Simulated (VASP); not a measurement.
# NbRu (P4/mmm) in VASP: a series of runs

The runs below take NbRu through single point, with r2SCAN.

Everything below comes from runs of VASP 6.6.1. Logs are shortened: lines on timing, memory, paths and dates and some standing lists are left out, and cuts for length are marked.

**1. The cell of the first run**

It takes space group P4/mmm (No. 123, tetragonal). The conventional cell has a = 3.184 Å, b = 3.184 Å, c = 3.423 Å, α = 90.00°, β = 90.00°, γ = 90.00°. Within 3.7 Å of Nb (site symmetry 4/mmm) lie 8 Ru at 2.83 Å and 6 Nb at 3.18 to 3.42 Å. Within 3.7 Å of Ru (site symmetry 4/mmm) lie 8 Nb at 2.83 Å and 6 Ru at 3.18 to 3.42 Å.

**2. Single point, r2SCAN (strain +0.0750 x Voigt [0, 1, 0, 0, 0, 0])**

POSCAR reads:

```
NbRu
1.0
    3.1840000000      0.0000000000      0.0000000000
    0.0000000000      3.4228000000      0.0000000000
    0.0000000000      0.0000000000      3.1840000000
Nb Ru
1 1
Direct
    0.0000000000      0.0000000000      0.0000000000
    0.5000000000      0.5000000000      0.5000000000
```

INCAR.step1 reads:

```
PREC = Accurate
ENCUT = 520
ISMEAR = 0
SIGMA = 0.15
LREAL = F
LASPH = T
NELM = 60
NBANDS = 20
GGA = PE
ALGO = Normal
EDIFF = 1E-4
LWAVE = T
LCHARG = F
```

INCAR.step2 reads:

```
PREC = Accurate
ENCUT = 520
EDIFF = 1E-6
ISMEAR = 0
SIGMA = 0.15
LREAL = F
LASPH = T
NELM = 60
ALGO = Normal
ISIF = 2
LWAVE = F
LCHARG = F
METAGGA = R2SCAN
LMIXTAU = T
NBANDS = 20
ISTART = 1
```

KPOINTS reads:

```
Automatic mesh
0
Gamma
  16 16 16
```

Potentials or basis: VASP PAW PBE potentials, release 64 (Nb_sv, Ru_pv).

The run is started by

```console
$ cat potpaw_PBE.64/Nb_sv/POTCAR potpaw_PBE.64/Ru_pv/POTCAR > POTCAR
$ cp INCAR.step1 INCAR
$ mpirun -np 1 vasp_std > vasp.out
$ cp INCAR.step2 INCAR
$ mpirun -np 1 vasp_std > vasp.out
```

OUTCAR:

```text
PREC = Accurate
   ENCUT = 520
   EDIFF = 1E-6
   ISMEAR = 0
   LREAL = F
   LASPH = T
   NELM = 60
   ISIF = 2
   METAGGA = R2SCAN
   ISTART = 1

 ion  position               nearest neighbor table
   1  0.000  0.000  0.000-   2 2.83   2 2.83   2 2.83   2 2.83   2 2.83   2 2.83   2 2.83   2 2.83

   2  0.500  0.500  0.500-   1 2.83   1 2.83   1 2.83   1 2.83   1 2.83   1 2.83   1 2.83   1 2.83

  LATTYP: Found a simple tetragonal cell.
 ALAT       =     3.1840000000
 C/A-ratio  =     1.0750000000

  Lattice vectors:

 A1 = (  -3.1840000000,   0.0000000000,   0.0000000000)
 A2 = (   0.0000000000,   0.0000000000,   3.1840000000)
 A3 = (   0.0000000000,   3.4228000000,   0.0000000000)

Analysis of symmetry for initial positions (statically):
=====================================================================
 Subroutine PRICEL returns:
 Original cell was already a primitive cell.

 Routine SETGRP: Setting up the symmetry group for a
 simple tetragonal supercell.

 Subroutine GETGRP returns: Found 16 space group operations
 (whereof 16 operations were pure point group operations)
 out of a pool of 16 trial point group operations.

The static configuration has the point symmetry D_4h.

Analysis of symmetry for dynamics (positions and initial velocities):
=====================================================================
 Subroutine PRICEL returns:
 Original cell was already a primitive cell.

 Routine SETGRP: Setting up the symmetry group for a
 simple tetragonal supercell.

 Subroutine GETGRP returns: Found 16 space group operations
 (whereof 16 operations were pure point group operations)
 out of a pool of 16 trial point group operations.

The dynamic configuration has the point symmetry D_4h.

 Subroutine INISYM returns: Found 16 space group operations
 (whereof 16 operations are pure point group operations),
 and found     1 'primitive' translations

----------------------------------------------------------------------------------------

                                     Primitive cell

  volume of cell :      34.6999

  direct lattice vectors                    reciprocal lattice vectors
     3.184000000  0.000000000  0.000000000     0.314070352  0.000000000  0.000000000
     0.000000000  3.422800000  0.000000000     0.000000000  0.292158467  0.000000000
     0.000000000  0.000000000  3.184000000     0.000000000  0.000000000  0.314070352

  length of vectors
     3.184000000  3.422800000  3.184000000     0.314070352  0.292158467  0.314070352

  position of ions in fractional coordinates (direct lattice)
     0.000000000  0.000000000  0.000000000
     0.500000000  0.500000000  0.500000000

  ion indices of the primitive-cell ions
   primitive index   ion index
                 1           1
                 2           2

----------------------------------------------------------------------------------------

 KPOINTS: Automatic mesh

Automatic generation of k-mesh.
 Grid dimensions read from file:
 generate k-points for:   16   16   16

 Generating k-lattice:

  Cartesian coordinates                     Fractional coordinates (reciprocal lattice)
     0.019629397  0.000000000  0.000000000     0.062500000  0.000000000  0.000000000
     0.000000000  0.018259904  0.000000000     0.000000000  0.062500000  0.000000000
     0.000000000  0.000000000  0.019629397     0.000000000  0.000000000  0.062500000

  Length of vectors
     0.019629397  0.018259904  0.019629397

  Shift w.r.t. Gamma in fractional coordinates (k-lattice)
     0.000000000  0.000000000  0.000000000

 Subroutine IBZKPT returns following result:
 ===========================================

 Found    405 irreducible k-points:

 Following reciprocal coordinates:
            Coordinates               Weight
  0.000000  0.000000  0.000000      1.000000
  0.062500  0.000000  0.000000      4.000000
  0.125000  0.000000  0.000000      4.000000
  0.187500  0.000000  0.000000      4.000000
  0.250000  0.000000  0.000000      4.000000
  0.312500  0.000000  0.000000      4.000000
[... 16 lines left out ...]
  0.250000  0.125000  0.000000      8.000000
  0.312500  0.125000  0.000000      8.000000
 [... further k-points ...]
   k-points           NKPTS =    405   k-points in BZ     NKDIM =    405   number of bands    NBANDS=     20
   number of dos      NEDOS =    301   number of ions     NIONS =      2
   total plane-waves  NPLWV =  16128
   dimension x,y,z NGX =    24 NGY =   28 NGZ =   24
   dimension x,y,z NGXF=    48 NGYF=   56 NGZF=   48
   ions per type =               1   1
   NGX,Y,Z   is equivalent  to a cutoff of  12.53, 13.60, 12.53 a.u.
   NGXF,Y,Z  is equivalent  to a cutoff of  25.06, 27.20, 25.06 a.u.
 SYSTEM =  unknown system
   PREC   = accura    normal or accurate (medium, high low for compatibility)
   ISTART =      1    job   : 0-new  1-cont  2-samecut
   ICHARG =      0    charge: 1-file 2-atom 10-const
   ISPIN  =      1    spin polarized calculation?
   LNONCOLLINEAR =      F non collinear calculations
   LSORBIT =      F    spin-orbit coupling
   LASPH  =      T    aspherical Exc in radial PAW
   ENCUT  =  520.0 eV  38.22 Ry    6.18 a.u.   5.92  6.36  5.92*2*pi/ulx,y,z
   NELM   =     60;   NELMIN=  2; NELMDL=  0     # of ELM steps
   EDIFF  = 0.1E-05   stopping-criterion for ELM
   LREAL  =      F    real-space projection
   EDIFFG = 0.1E-04   stopping-criterion for IOM
   NSW    =      0    number of steps for IOM
   IBRION =     -1    ionic relax: 0-MD 1-quasi-New 2-CG
   NFREE  =      0    steps in history (QN), initial steepest desc. (CG)
   ISIF   =      2    stress and relaxation
   ISYM   =      2    0-nonsym 1-usesym 2-fastsym
   POTIM  = 0.5000    time-step for ionic-motion
   TEBEG  =    0.0;   TEEND  =   0.0 temperature during run
   PSTRESS=    0.0 pullay stress
   NELECT =      27.0000    total number of electrons
   NUPDOWN=      -1.0000    fix difference up-down
   EMIN   =  10.00;   EMAX   =-10.00  energy-range for DOS
   EFERMI =   0.00;   METHOD = LEGACY
   ISMEAR =     0;   SIGMA  =   0.15  broadening in eV -4-tet -1-fermi 0-gaus
   EFERMI_NEDOS =   21; number of points for ismear=-14 and -15
   IALGO  =     38    algorithm
   IMIX   =      4    mixing-type and parameters
     AMIX     =   0.40;   BMIX     =  1.00
     AMIX_MAG =   1.60;   BMIX_MAG =  1.00
  volume/ion in A,a.u.               =      17.35       117.08
  Fermi-wavevector in a.u.,A,eV,Ry     =   1.505752  2.845459 30.848354  2.267290
  Thomas-Fermi vector in A             =   2.616560
   LORBIT       =      0    0 simple, 1 ext, 2 COOP (PROOUT), +10 PAW based schemes
   METAGGA = R2SCAN    functional components
   LHFCALC =     F    Hartree Fock is set to
   AEXX    =    0.0000 exact exchange contribution
   IVDW    =     0    specifies the selected vdW correction
   LEPSILON=     F    determine dielectric tensor
   LRPA    =     F    only Hartree local field effects (RPA)
 non-spin polarized calculation
 Gauss-broadening in eV      SIGMA  =   0.15
  energy-cutoff  :      520.00
  volume of cell :       34.70
 maximum number of plane-waves:       956
 NGX is ok and might be reduce to    24
   NGX = 11   NGY = 13   NGZ = 11

 number of electron      26.9999998 magnetization

 Free energy of the ion-electron system (eV)
  ---------------------------------------------------
  ext. energy  EPLUGINS =         0.00000000
  ---------------------------------------------------
  free energy    TOTEN  =       -50.54494675 eV

  energy without entropy =      -50.51700053  energy(sigma->0) =      -50.53097364

 E-fermi :  11.0986     XC(G=0): -13.8189

 val. band max:       11.0959993034   @ k =   0.1875   0.3750   0.0625
 cond. band min:      11.0997304807   @ k =   0.4375   0.2500   0.0625
 fundamental gap:      0.0037311773
 Fermi energy:        11.0985714504

 k-point     1 :       0.0000    0.0000    0.0000
  band No.  band energies     occupation
      1     -46.4731      2.00000
      2     -33.1625      2.00000
      3     -33.1624      2.00000
      4     -33.1582      2.00000
      5     -21.6602      2.00000
      6     -21.5755      2.00000
[... 12 lines left out ...]
     19      18.0955      0.00000
     20      20.0799      0.00000

 k-point     2 :       0.0625    0.0000    0.0000
  band No.  band energies     occupation
      1     -46.4720      2.00000
      2     -33.1663      2.00000
      3     -33.1620      2.00000
      4     -33.1576      2.00000
      5     -21.6597      2.00000
      6     -21.5906      2.00000
[... 12 lines left out ...]
     19      18.4784      0.00000
     20      19.7888      0.00000

 k-point     3 :       0.1250    0.0000    0.0000
  band No.  band energies     occupation
      1     -46.4689      2.00000
      2     -33.1771      2.00000
      3     -33.1606      2.00000
      4     -33.1560      2.00000
      5     -21.6584      2.00000
      6     -21.6337      2.00000
[... 12 lines left out ...]
     19      19.0438      0.00000
     20      19.3974      0.00000

 k-point     4 :       0.1875    0.0000    0.0000
  band No.  band energies     occupation
      1     -46.4641      2.00000
      2     -33.1932      2.00000
      3     -33.1585      2.00000
      4     -33.1534      2.00000
      5     -21.6976      2.00000
      6     -21.6563      2.00000
[... 12 lines left out ...]
     19      18.0842      0.00000
     20      19.7211      0.00000

 k-point     5 :       0.2500    0.0000    0.0000
  band No.  band energies     occupation
      1     -46.4585      2.00000
      2     -33.2122      2.00000
      3     -33.1560      2.00000
      4     -33.1505      2.00000
      5     -21.7722      2.00000
      6     -21.6539      2.00000
[... 12 lines left out ...]
     19      17.1124      0.00000
     20      19.7129      0.00000
[... 353 lines left out ...]
      6     -21.6316      2.00000
[... 12 lines left out ...]
     19      18.3187      0.00000
     20      20.0038      0.00000

 k-point    22 :       0.1875    0.1250    0.0000
  band No.  band energies     occupation
      1     -46.4625      2.00000
      2     -33.1933      2.00000
      3     -33.1595      2.00000
      4     -33.1575      2.00000
      5     -21.7009      2.00000
      6     -21.6787      2.00000
[... 12 lines left out ...]
     19      18.4659      0.00000
     20      19.8710      0.00000

 k-point    23 :       0.2500    0.1250    0.0000
  band No.  band energies     occupation
      1     -46.4568      2.00000
      2     -33.2127      2.00000
      3     -33.1572      2.00000
      4     -33.1551      2.00000
      5     -21.7693      2.00000
      6     -21.6789      2.00000
[... 12 lines left out ...]
     19      17.5734      0.00000
     20      19.7130      0.00000

 k-point    24 :       0.3125    0.1250    0.0000
  band No.  band energies     occupation
      1     -46.4511      2.00000
      2     -33.2320      2.00000
      3     -33.1550      2.00000
      4     -33.1527      2.00000
      5     -21.8408      2.00000
      6     -21.6753      2.00000
[... 12 lines left out ...]
     19      16.6544      0.00000
     20      19.7176      0.00000

 [... further k-points ...]

------------------------ aborting loop because EDIFF is reached ----------------------------------------

  FORCE on cell =-STRESS in cart. coord.  units (eV):
  Direction    XX          YY          ZZ          XY          YZ          ZX
  --------------------------------------------------------------------------------------
  -------------------------------------------------------------------------------------
  Total       -4.4383081     -3.5637038     -4.4383081      0.0000000     -0.0000000      0.0000000
  in kB     -204.9275677   -164.5449416   -204.9275677      0.0000000     -0.0000000      0.0000000
  external PRESSURE =    -191.4666924 kB  Pullay stress =       0.0000000 kB

 VOLUME and BASIS-vectors are now :
 -----------------------------------------------------------------------------
  energy-cutoff  :      520.00
  volume of cell :       34.70
      direct lattice vectors                 reciprocal lattice vectors
     3.184000000  0.000000000  0.000000000     0.314070352  0.000000000  0.000000000
     0.000000000  3.422800000  0.000000000     0.000000000  0.292158467  0.000000000
     0.000000000  0.000000000  3.184000000     0.000000000  0.000000000  0.314070352

 POSITION                                       TOTAL-FORCE (eV/Angst)
 -----------------------------------------------------------------------------------
      0.00000      0.00000      0.00000         0.000000      0.000000      0.000000
      1.59200      1.71140      1.59200         0.000000      0.000000      0.000000
 -----------------------------------------------------------------------------------
    total drift:                                0.000000      0.000000     -0.000000

  FREE ENERGIE OF THE ION-ELECTRON SYSTEM (eV)
  ---------------------------------------------------
  free  energy   TOTEN  =       -50.5449467515 eV

  energy  without entropy=      -50.5170005267  energy(sigma->0) =      -50.53097364
```

Run time: 4.7 min. Hardware: 1 thread of Intel Xeon 6975P-C (Granite Rapids), shared host; peak memory 0.37 GiB.

What came out:

| Quantity | Value |
| --- | --- |
| Free energy | -50.5449 eV |
| Pressure | -19.1 GPa |
| Band gap on the k mesh | zero (an odd number of electrons rules out a gap without spin polarisation) |

Levels at points of the mesh, in eV from the Fermi level:
| k point | band 10 | band 11 | band 12 | band 13 | band 14 | band 15 | band 16 | band 17 |
| --- | --- | --- | --- | --- | --- | --- | --- | --- |
| (0.00, 0.00, 0.00) | -5.16 | -2.25 | -2.25 | -1.71 | 0.48 | 1.32 | 3.19 | 3.25 |
| (0.50, 0.00, 0.00) | -3.26 | -2.36 | -2.01 | -1.89 | -1.24 | -0.64 | 0.10 | 1.38 |
| (0.00, 0.50, 0.00) | -3.45 | -2.24 | -1.87 | -1.87 | -1.03 | 0.23 | 0.23 | 0.30 |
| (0.50, 0.50, 0.00) | -3.41 | -3.36 | -0.54 | 0.33 | 0.67 | 0.77 | 0.93 | 3.08 |
| (0.50, 0.00, 0.50) | -4.08 | -4.08 | 0.15 | 0.72 | 1.23 | 1.23 | 2.00 | 3.45 |
| (0.50, 0.50, 0.50) | -3.26 | -2.91 | -2.57 | -2.57 | -0.22 | 0.19 | 2.99 | 3.52 |

Caveat: the cell differs from its parent crystal (strain +0.0750 x Voigt [0, 1, 0, 0, 0, 0]); the cell stands under tension; the PAW data sets were made with another functional, which shifts forces and pressure a little.

**3. Single point, r2SCAN (strain -0.0750 x Voigt [0, 1, 0, 0, 0, 0])**

POSCAR: that of step 2 with these lines changed.

```diff
@@ -3,3 +3,3 @@
     3.1840000000      0.0000000000      0.0000000000
-    0.0000000000      3.4228000000      0.0000000000
+    0.0000000000      2.9452000000      0.0000000000
     0.0000000000      0.0000000000      3.1840000000
```

INCAR.step1 reads:

```
ALGO     = Normal         # electronic algorithm
EDIFF    = 1E-4           # SCF threshold, eV
ENCUT    = 520            # plane-wave cutoff, eV
GGA      = PE             # functional
ISMEAR   = 0              # smearing method
LASPH    = True           # aspherical terms in the spheres
LCHARG   = False          # write CHGCAR
LREAL    = False          # projectors in reciprocal space
LWAVE    = True           # write WAVECAR
NBANDS   = 20             # bands
NELM     = 60             # most SCF steps
PREC     = Accurate       # precision mode
SIGMA    = 0.15           # smearing width, eV
```

INCAR.step2 reads:

```
ALGO     = Normal         # electronic algorithm
EDIFF    = 1E-7           # SCF threshold, eV
ENCUT    = 520            # plane-wave cutoff, eV
ISIF     = 2              # what is computed and relaxed
ISMEAR   = 0              # smearing method
ISTART   = 1            
LASPH    = True           # aspherical terms in the spheres
LCHARG   = False          # write CHGCAR
LMIXTAU  = True         
LREAL    = False          # projectors in reciprocal space
LWAVE    = False          # write WAVECAR
METAGGA  = R2SCAN         # meta-GGA
NBANDS   = 20             # bands
NELM     = 60             # most SCF steps
PREC     = Accurate       # precision mode
SIGMA    = 0.15           # smearing width, eV
```

KPOINTS reads:

```
k-points
0
Gamma
  16 16 16
```

Potentials or basis: VASP PAW PBE potentials, release 64 (Nb_sv, Ru_pv).

The run is started by

```console
$ cat potpaw_PBE.64/Nb_sv/POTCAR potpaw_PBE.64/Ru_pv/POTCAR > POTCAR
$ cp INCAR.step1 INCAR
$ mpirun -np 1 vasp_std > vasp.out
$ cp INCAR.step2 INCAR
$ mpirun -np 1 vasp_std > vasp.out
```

It took 6.9 min on 1 thread of Oxide Virtual Turin-like, shared host; peak memory 0.31 GiB.

It converged, with:

```yaml
Free_energy: -50.6335 eV
Pressure: 15.8 GPa
Band_gap_on_the_k_mesh: zero (an odd number of electrons rules out a gap without spin polarisation)
```

Stress tensor (GPa, compression positive):
```
14.78  0.00  0.00
 0.00 17.81  0.00
 0.00  0.00 14.78
```

Levels at points of the mesh, in eV from the Fermi level:
```tsv
k point	band 10	band 11	band 12	band 13	band 14	band 15	band 16	band 17
(0.00, 0.00, 0.00)	-6.35	-3.08	-2.19	-2.19	0.43	1.67	4.01	4.01
(0.50, 0.00, 0.00)	-4.29	-2.81	-2.58	-2.03	-1.24	-0.42	0.56	0.96
(0.00, 0.50, 0.00)	-4.02	-2.75	-2.75	-2.32	-1.68	-0.66	-0.66	1.72
(0.50, 0.50, 0.00)	-4.74	-4.72	-0.24	1.07	1.50	1.63	1.95	4.20
(0.50, 0.00, 0.50)	-3.74	-3.74	-0.38	-0.37	0.70	0.86	0.86	3.42
(0.50, 0.50, 0.50)	-3.56	-3.36	-3.36	-2.80	-0.22	0.28	3.70	4.28
```

Caveat: the cell differs from its parent crystal (strain -0.0750 x Voigt [0, 1, 0, 0, 0, 0]); the cell stands under pressure; the PAW data sets were made with another functional, which shifts forces and pressure a little.
